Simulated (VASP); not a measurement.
# CaHg (P1) in VASP: notebook

Runs on CaHg. Level: PBEsol. Tasks: single point.

Everything below comes from runs of VASP 6.6.1. Logs are shortened: lines on timing, memory, paths and dates and some standing lists are left out, and cuts for length are marked.

**1. The cell of the first run**

The typed cell holds 2 atoms: a = 3.755 Å, b = 3.755 Å, c = 3.755 Å, α = 90.00°, β = 90.00°, γ = 90.00°.

**2. Single point, PBEsol**

INCAR reads:

```
SYSTEM = CaHg
PREC     = Accurate       ! precision mode
ENCUT    = 520            ! plane-wave cutoff, eV
EDIFF    = 1E-7           ! SCF threshold, eV
ISMEAR   = 1              ! smearing method
SIGMA    = 0.01           ! smearing width, eV
LREAL    = .FALSE.        ! projectors in reciprocal space
LASPH    = .TRUE.         ! aspherical terms in the spheres
NELM     = 80             ! most SCF steps
ALGO     = Normal         ! electronic algorithm
ISIF     = 2              ! what is computed and relaxed
LWAVE    = .FALSE.        ! write WAVECAR
LCHARG   = .TRUE.         ! write CHGCAR
GGA      = PS             ! functional
LELF     = .TRUE.         ! ELF
LVHAR    = .TRUE.       
NBANDS   = 18             ! bands
```

KPOINTS reads:

```
Automatic mesh
0
G
  3 3 3
  0 0 0
```

POSCAR reads:

```
CaHg
1.0
    3.7546550000      0.0000000000      0.0000000000
    0.0000000000      3.7546550000      0.0000000000
    0.0000000000      0.0000000000      3.7546550000
Ca Hg
1 1
Direct
   -0.0019564723      0.0045937336     -0.0106929126
    0.5003909011      0.4990821784      0.5021364299
```

Potentials or basis: VASP PAW PBE potentials, release 64 (Ca_sv, Hg).

Command:

```console
$ cat potpaw_PBE.64/Ca_sv/POTCAR potpaw_PBE.64/Hg/POTCAR > POTCAR
$ mpirun -np 1 vasp_std > vasp.out
```

OUTCAR:

```text
SYSTEM = CaHg
   PREC = Accurate
   ENCUT = 520
   EDIFF = 1E-7
   ISMEAR = 1
   LREAL = .FALSE.
   LASPH = .TRUE.
   NELM = 80
   ISIF = 2
   GGA = PS

 ion  position               nearest neighbor table
   1  0.998  0.005  0.989-   2 3.21   2 3.22   2 3.23   2 3.24   2 3.26   2 3.27   2 3.29   2 3.30

   2  0.500  0.499  0.502-   1 3.21   1 3.22   1 3.23   1 3.24   1 3.26   1 3.27   1 3.29   1 3.30

  LATTYP: Found a simple cubic cell.
 ALAT       =     3.7546550000

  Lattice vectors:

 A1 = (   3.7546550000,   0.0000000000,   0.0000000000)
 A2 = (   0.0000000000,   3.7546550000,   0.0000000000)
 A3 = (   0.0000000000,   0.0000000000,   3.7546550000)

Analysis of symmetry for initial positions (statically):
=====================================================================
 Subroutine PRICEL returns:
 Original cell was already a primitive cell.

 Routine SETGRP: Setting up the symmetry group for a
 simple cubic supercell.

 Subroutine GETGRP returns: Found  1 space group operations
 (whereof  1 operations were pure point group operations)
 out of a pool of 48 trial point group operations.

The static configuration has the point symmetry C_1 .

Analysis of symmetry for dynamics (positions and initial velocities):
=====================================================================
 Subroutine PRICEL returns:
 Original cell was already a primitive cell.

 Routine SETGRP: Setting up the symmetry group for a
 simple cubic supercell.

 Subroutine GETGRP returns: Found  1 space group operations
 (whereof  1 operations were pure point group operations)
 out of a pool of 48 trial point group operations.

The dynamic configuration has the point symmetry C_1 .

 Subroutine INISYM returns: Found  1 space group operations
 (whereof  1 operations are pure point group operations),
 and found     1 'primitive' translations

----------------------------------------------------------------------------------------

                                     Primitive cell

  volume of cell :      52.9310

  direct lattice vectors                    reciprocal lattice vectors
     3.754655000  0.000000000  0.000000000     0.266336055  0.000000000  0.000000000
     0.000000000  3.754655000  0.000000000     0.000000000  0.266336055  0.000000000
     0.000000000  0.000000000  3.754655000     0.000000000  0.000000000  0.266336055

  length of vectors
     3.754655000  3.754655000  3.754655000     0.266336055  0.266336055  0.266336055

  position of ions in fractional coordinates (direct lattice)
     0.998043528  0.004593734  0.989307087
     0.500390901  0.499082178  0.502136430

  ion indices of the primitive-cell ions
   primitive index   ion index
                 1           1
                 2           2

----------------------------------------------------------------------------------------

 KPOINTS: Automatic mesh

Automatic generation of k-mesh.
 Grid dimensions read from file:
 generate k-points for:    3    3    3

 Generating k-lattice:

  Cartesian coordinates                     Fractional coordinates (reciprocal lattice)
     0.088778685  0.000000000  0.000000000     0.333333333  0.000000000  0.000000000
     0.000000000  0.088778685  0.000000000     0.000000000  0.333333333  0.000000000
     0.000000000  0.000000000  0.088778685     0.000000000  0.000000000  0.333333333

  Length of vectors
     0.088778685  0.088778685  0.088778685

  Shift w.r.t. Gamma in fractional coordinates (k-lattice)
     0.000000000  0.000000000  0.000000000

 Subroutine IBZKPT returns following result:
 ===========================================

 Found     14 irreducible k-points:

 Following reciprocal coordinates:
            Coordinates               Weight
  0.000000  0.000000  0.000000      1.000000
  0.333333  0.000000  0.000000      2.000000
  0.000000  0.333333  0.000000      2.000000
  0.000000  0.000000  0.333333      2.000000
  0.333333  0.333333  0.000000      2.000000
  0.000000  0.333333  0.333333      2.000000
  0.333333  0.000000  0.333333      2.000000
 -0.333333  0.333333  0.000000      2.000000
 -0.333333  0.000000  0.333333      2.000000
  0.000000 -0.333333  0.333333      2.000000
  0.333333  0.333333  0.333333      2.000000
 -0.333333  0.333333  0.333333      2.000000
 -0.333333 -0.333333  0.333333      2.000000
  0.333333 -0.333333  0.333333      2.000000
   k-points           NKPTS =     14   k-points in BZ     NKDIM =     14   number of bands    NBANDS=     18
   number of dos      NEDOS =    301   number of ions     NIONS =      2
   total plane-waves  NPLWV =  21952
   dimension x,y,z NGX =    28 NGY =   28 NGZ =   28
   dimension x,y,z NGXF=    56 NGYF=   56 NGZF=   56
   ions per type =               1   1
   NGX,Y,Z   is equivalent  to a cutoff of  12.40, 12.40, 12.40 a.u.
   NGXF,Y,Z  is equivalent  to a cutoff of  24.80, 24.80, 24.80 a.u.
 SYSTEM =  CaHg
   PREC   = accura    normal or accurate (medium, high low for compatibility)
   ISTART =      0    job   : 0-new  1-cont  2-samecut
   ICHARG =      2    charge: 1-file 2-atom 10-const
   ISPIN  =      1    spin polarized calculation?
   LNONCOLLINEAR =      F non collinear calculations
   LSORBIT =      F    spin-orbit coupling
   LASPH  =      T    aspherical Exc in radial PAW
   ENCUT  =  520.0 eV  38.22 Ry    6.18 a.u.   6.98  6.98  6.98*2*pi/ulx,y,z
   NELM   =     80;   NELMIN=  2; NELMDL= -5     # of ELM steps
   EDIFF  = 0.1E-06   stopping-criterion for ELM
   LREAL  =      F    real-space projection
   EDIFFG = 0.1E-05   stopping-criterion for IOM
   NSW    =      0    number of steps for IOM
   IBRION =     -1    ionic relax: 0-MD 1-quasi-New 2-CG
   NFREE  =      0    steps in history (QN), initial steepest desc. (CG)
   ISIF   =      2    stress and relaxation
   ISYM   =      2    0-nonsym 1-usesym 2-fastsym
   POTIM  = 0.5000    time-step for ionic-motion
   TEBEG  =    0.0;   TEEND  =   0.0 temperature during run
   PSTRESS=    0.0 pullay stress
   NELECT =      22.0000    total number of electrons
   NUPDOWN=      -1.0000    fix difference up-down
   EMIN   =  10.00;   EMAX   =-10.00  energy-range for DOS
   EFERMI =   0.00;   METHOD = LEGACY
   ISMEAR =     1;   SIGMA  =   0.01  broadening in eV -4-tet -1-fermi 0-gaus
   EFERMI_NEDOS =   21; number of points for ismear=-14 and -15
   IALGO  =     38    algorithm
   IMIX   =      4    mixing-type and parameters
     AMIX     =   0.40;   BMIX     =  1.00
     AMIX_MAG =   1.60;   BMIX_MAG =  1.00
  volume/ion in A,a.u.               =      26.47       178.60
  Fermi-wavevector in a.u.,A,eV,Ry     =   1.221741  2.308755 20.308739  1.492650
  Thomas-Fermi vector in A             =   2.356912
   LORBIT       =      0    0 simple, 1 ext, 2 COOP (PROOUT), +10 PAW based schemes
   GGA     = PS    functional components
   LHFCALC =     F    Hartree Fock is set to
   AEXX    =    0.0000 exact exchange contribution
   IVDW    =     0    specifies the selected vdW correction
   LEPSILON=     F    determine dielectric tensor
   LRPA    =     F    only Hartree local field effects (RPA)
 non-spin polarized calculation
 Methfessel and Paxton  Order N= 1 SIGMA  =   0.01
  energy-cutoff  :      520.00
  volume of cell :       52.93
 maximum number of plane-waves:      1436
   NGX = 13   NGY = 13   NGZ = 13

 number of electron      22.0000003 magnetization

 Free energy of the ion-electron system (eV)
  ---------------------------------------------------
  ext. energy  EPLUGINS =         0.00000000
  ---------------------------------------------------
  free energy    TOTEN  =        -3.26922327 eV

  energy without entropy =       -3.26742767  energy(sigma->0) =       -3.26862474

 E-fermi :   3.1946     XC(G=0):  -9.9185

 val. band max:        3.1945318898   @ k =   0.3333  -0.3333   0.3333
 cond. band min:       3.1947671045   @ k =  -0.3333  -0.3333   0.3333
 fundamental gap:      0.0002352147
 Fermi energy:         3.1945759129

 k-point     1 :       0.0000    0.0000    0.0000
  band No.  band energies     occupation
      1     -37.7375      2.00000
      2     -18.8016      2.00000
      3     -18.8000      2.00000
      4     -18.7992      2.00000
      5      -4.3480      2.00000
      6      -4.3451      2.00000
[... 10 lines left out ...]
     17       7.7705      0.00000
     18       7.7745      0.00000

 k-point     2 :       0.3333    0.0000    0.0000
  band No.  band energies     occupation
      1     -37.7306      2.00000
      2     -18.9047      2.00000
      3     -18.7946      2.00000
      4     -18.7924      2.00000
      5      -4.2777      2.00000
      6      -4.1382      2.00000
[... 10 lines left out ...]
     17      11.0094      0.00000
     18      11.0218      0.00000

 k-point     3 :       0.0000    0.3333    0.0000
  band No.  band energies     occupation
      1     -37.7306      2.00000
      2     -18.9048      2.00000
      3     -18.7941      2.00000
      4     -18.7927      2.00000
      5      -4.2781      2.00000
      6      -4.1381      2.00000
[... 10 lines left out ...]
     17      11.0106      0.00000
     18      11.0209      0.00000

 k-point     4 :       0.0000    0.0000    0.3333
  band No.  band energies     occupation
      1     -37.7306      2.00000
      2     -18.9058      2.00000
      3     -18.7931      2.00000
      4     -18.7927      2.00000
      5      -4.2799      2.00000
      6      -4.1381      2.00000
[... 10 lines left out ...]
     17      11.0152      0.00000
     18      11.0175      0.00000

 k-point     5 :       0.3333    0.3333    0.0000
  band No.  band energies     occupation
      1     -37.7241      2.00000
      2     -18.8917      2.00000
      3     -18.8853      2.00000
      4     -18.7843      2.00000
      5      -4.2151      2.00000
      6      -4.1949      2.00000
[... 10 lines left out ...]
     17       8.6269      0.00000
     18      10.7866      0.00000

 k-point     6 :       0.0000    0.3333    0.3333
  band No.  band energies     occupation
      1     -37.7241      2.00000
      2     -18.8931      2.00000
      3     -18.8850      2.00000
      4     -18.7831      2.00000
      5      -4.2177      2.00000
      6      -4.1936      2.00000
[... 10 lines left out ...]
     17       8.6282      0.00000
     18      10.7848      0.00000

 k-point     7 :       0.3333    0.0000    0.3333
  band No.  band energies     occupation
      1     -37.7241      2.00000
      2     -18.8918      2.00000
      3     -18.8863      2.00000
      4     -18.7832      2.00000
      5      -4.2168      2.00000
      6      -4.1944      2.00000
[... 10 lines left out ...]
     17       8.6280      0.00000
     18      10.7841      0.00000

 k-point     8 :      -0.3333    0.3333    0.0000
  band No.  band energies     occupation
      1     -37.7241      2.00000
      2     -18.8914      2.00000
      3     -18.8856      2.00000
      4     -18.7843      2.00000
      5      -4.2149      2.00000
      6      -4.1951      2.00000
[... 10 lines left out ...]
     17       8.6270      0.00000
     18      10.7863      0.00000

 k-point     9 :      -0.3333    0.0000    0.3333
  band No.  band energies     occupation
      1     -37.7241      2.00000
      2     -18.8926      2.00000
      3     -18.8855      2.00000
      4     -18.7832      2.00000
      5      -4.2171      2.00000
      6      -4.1940      2.00000
[... 10 lines left out ...]
     17       8.6280      0.00000
     18      10.7847      0.00000

 k-point    10 :       0.0000   -0.3333    0.3333
  band No.  band energies     occupation
      1     -37.7241      2.00000
      2     -18.8913      2.00000
      3     -18.8869      2.00000
      4     -18.7832      2.00000
      5      -4.2170      2.00000
      6      -4.1945      2.00000
[... 10 lines left out ...]
     17       8.6282      0.00000
     18      10.7833      0.00000

 k-point    11 :       0.3333    0.3333    0.3333
  band No.  band energies     occupation
      1     -37.7177      2.00000
      2     -18.8800      2.00000
      3     -18.8775      2.00000
      4     -18.8762      2.00000
      5      -4.1753      2.00000
      6      -4.1068      2.00000
[... 10 lines left out ...]
     17       9.5787      0.00000
     18       9.5803      0.00000

 k-point    12 :      -0.3333    0.3333    0.3333
  band No.  band energies     occupation
      1     -37.7177      2.00000
      2     -18.8802      2.00000
      3     -18.8771      2.00000
      4     -18.8764      2.00000
      5      -4.1755      2.00000
      6      -4.1060      2.00000
[... 10 lines left out ...]
     17       9.5787      0.00000
     18       9.5806      0.00000

 k-point    13 :      -0.3333   -0.3333    0.3333
  band No.  band energies     occupation
      1     -37.7177      2.00000
      2     -18.8793      2.00000
      3     -18.8781      2.00000
      4     -18.8763      2.00000
      5      -4.1747      2.00000
      6      -4.1076      2.00000
[... 10 lines left out ...]
     17       9.5785      0.00000
     18       9.5796      0.00000

 k-point    14 :       0.3333   -0.3333    0.3333
  band No.  band energies     occupation
      1     -37.7177      2.00000
      2     -18.8787      2.00000
      3     -18.8780      2.00000
      4     -18.8769      2.00000
      5      -4.1740      2.00000
      6      -4.1078      2.00000
[... 10 lines left out ...]
     17       9.5782      0.00000
     18       9.5791      0.00000

------------------------ aborting loop because EDIFF is reached ----------------------------------------

  FORCE on cell =-STRESS in cart. coord.  units (eV):
  Direction    XX          YY          ZZ          XY          YZ          ZX
  --------------------------------------------------------------------------------------
  -------------------------------------------------------------------------------------
  Total        0.1287459      0.1329531      0.1381522      0.0006417      0.0017740     -0.0010118
  in kB        3.8970314      4.0243806      4.1817526      0.0194226      0.0536972     -0.0306272
  external PRESSURE =       4.0343882 kB  Pullay stress =       0.0000000 kB

 VOLUME and BASIS-vectors are now :
 -----------------------------------------------------------------------------
  energy-cutoff  :      520.00
  volume of cell :       52.93
      direct lattice vectors                 reciprocal lattice vectors
     3.754655000  0.000000000  0.000000000     0.266336055  0.000000000  0.000000000
     0.000000000  3.754655000  0.000000000     0.000000000  0.266336055  0.000000000
     0.000000000  0.000000000  3.754655000     0.000000000  0.000000000  0.266336055

 POSITION                                       TOTAL-FORCE (eV/Angst)
 -----------------------------------------------------------------------------------
      3.74731      0.01725      3.71451         0.015363     -0.036233      0.085515
      1.87880      1.87388      1.88535        -0.015363      0.036233     -0.085515
 -----------------------------------------------------------------------------------
    total drift:                               -0.000091      0.000103      0.000043

  FREE ENERGIE OF THE ION-ELECTRON SYSTEM (eV)
  ---------------------------------------------------
  free  energy   TOTEN  =        -3.2692232714 eV

  energy  without entropy=       -3.2674276736  energy(sigma->0) =       -3.26862474
```

It took 26 s on 1 thread of Intel Xeon Platinum 8259CL at 2.50GHz (Skylake/Cascade Lake), shared host; peak memory 0.16 GiB.

Results:

- Free energy: -3.2692 eV
- Pressure: 0.4 GPa
- Largest force: 0.094 eV/Å
- Band gap on the k mesh: zero (band 11 reaches 5.01 eV, above the bottom of band 12 at 3.19 eV)

Forces on the atoms (eV/Å):
```
Ca   0.015 -0.036  0.086
Hg  -0.015  0.036 -0.086
```

Levels at points of the mesh, in eV from the Fermi level:
```tsv
k point	band 7	band 8	band 9	band 10	band 11	band 12	band 13	band 14	band 15	band 16
(0.00, 0.00, 0.00)	-7.43	-7.04	-7.04	-7.04	1.82	1.83	4.38	4.38	4.40	4.57
```

Caveat: the k points lie up to 0.56 Å⁻¹ apart; the PAW data sets were made with another functional, which shifts forces and pressure a little; spin-orbit coupling is left out, which moves the levels of the heavy elements.

(Continued in part 2 of 2.)
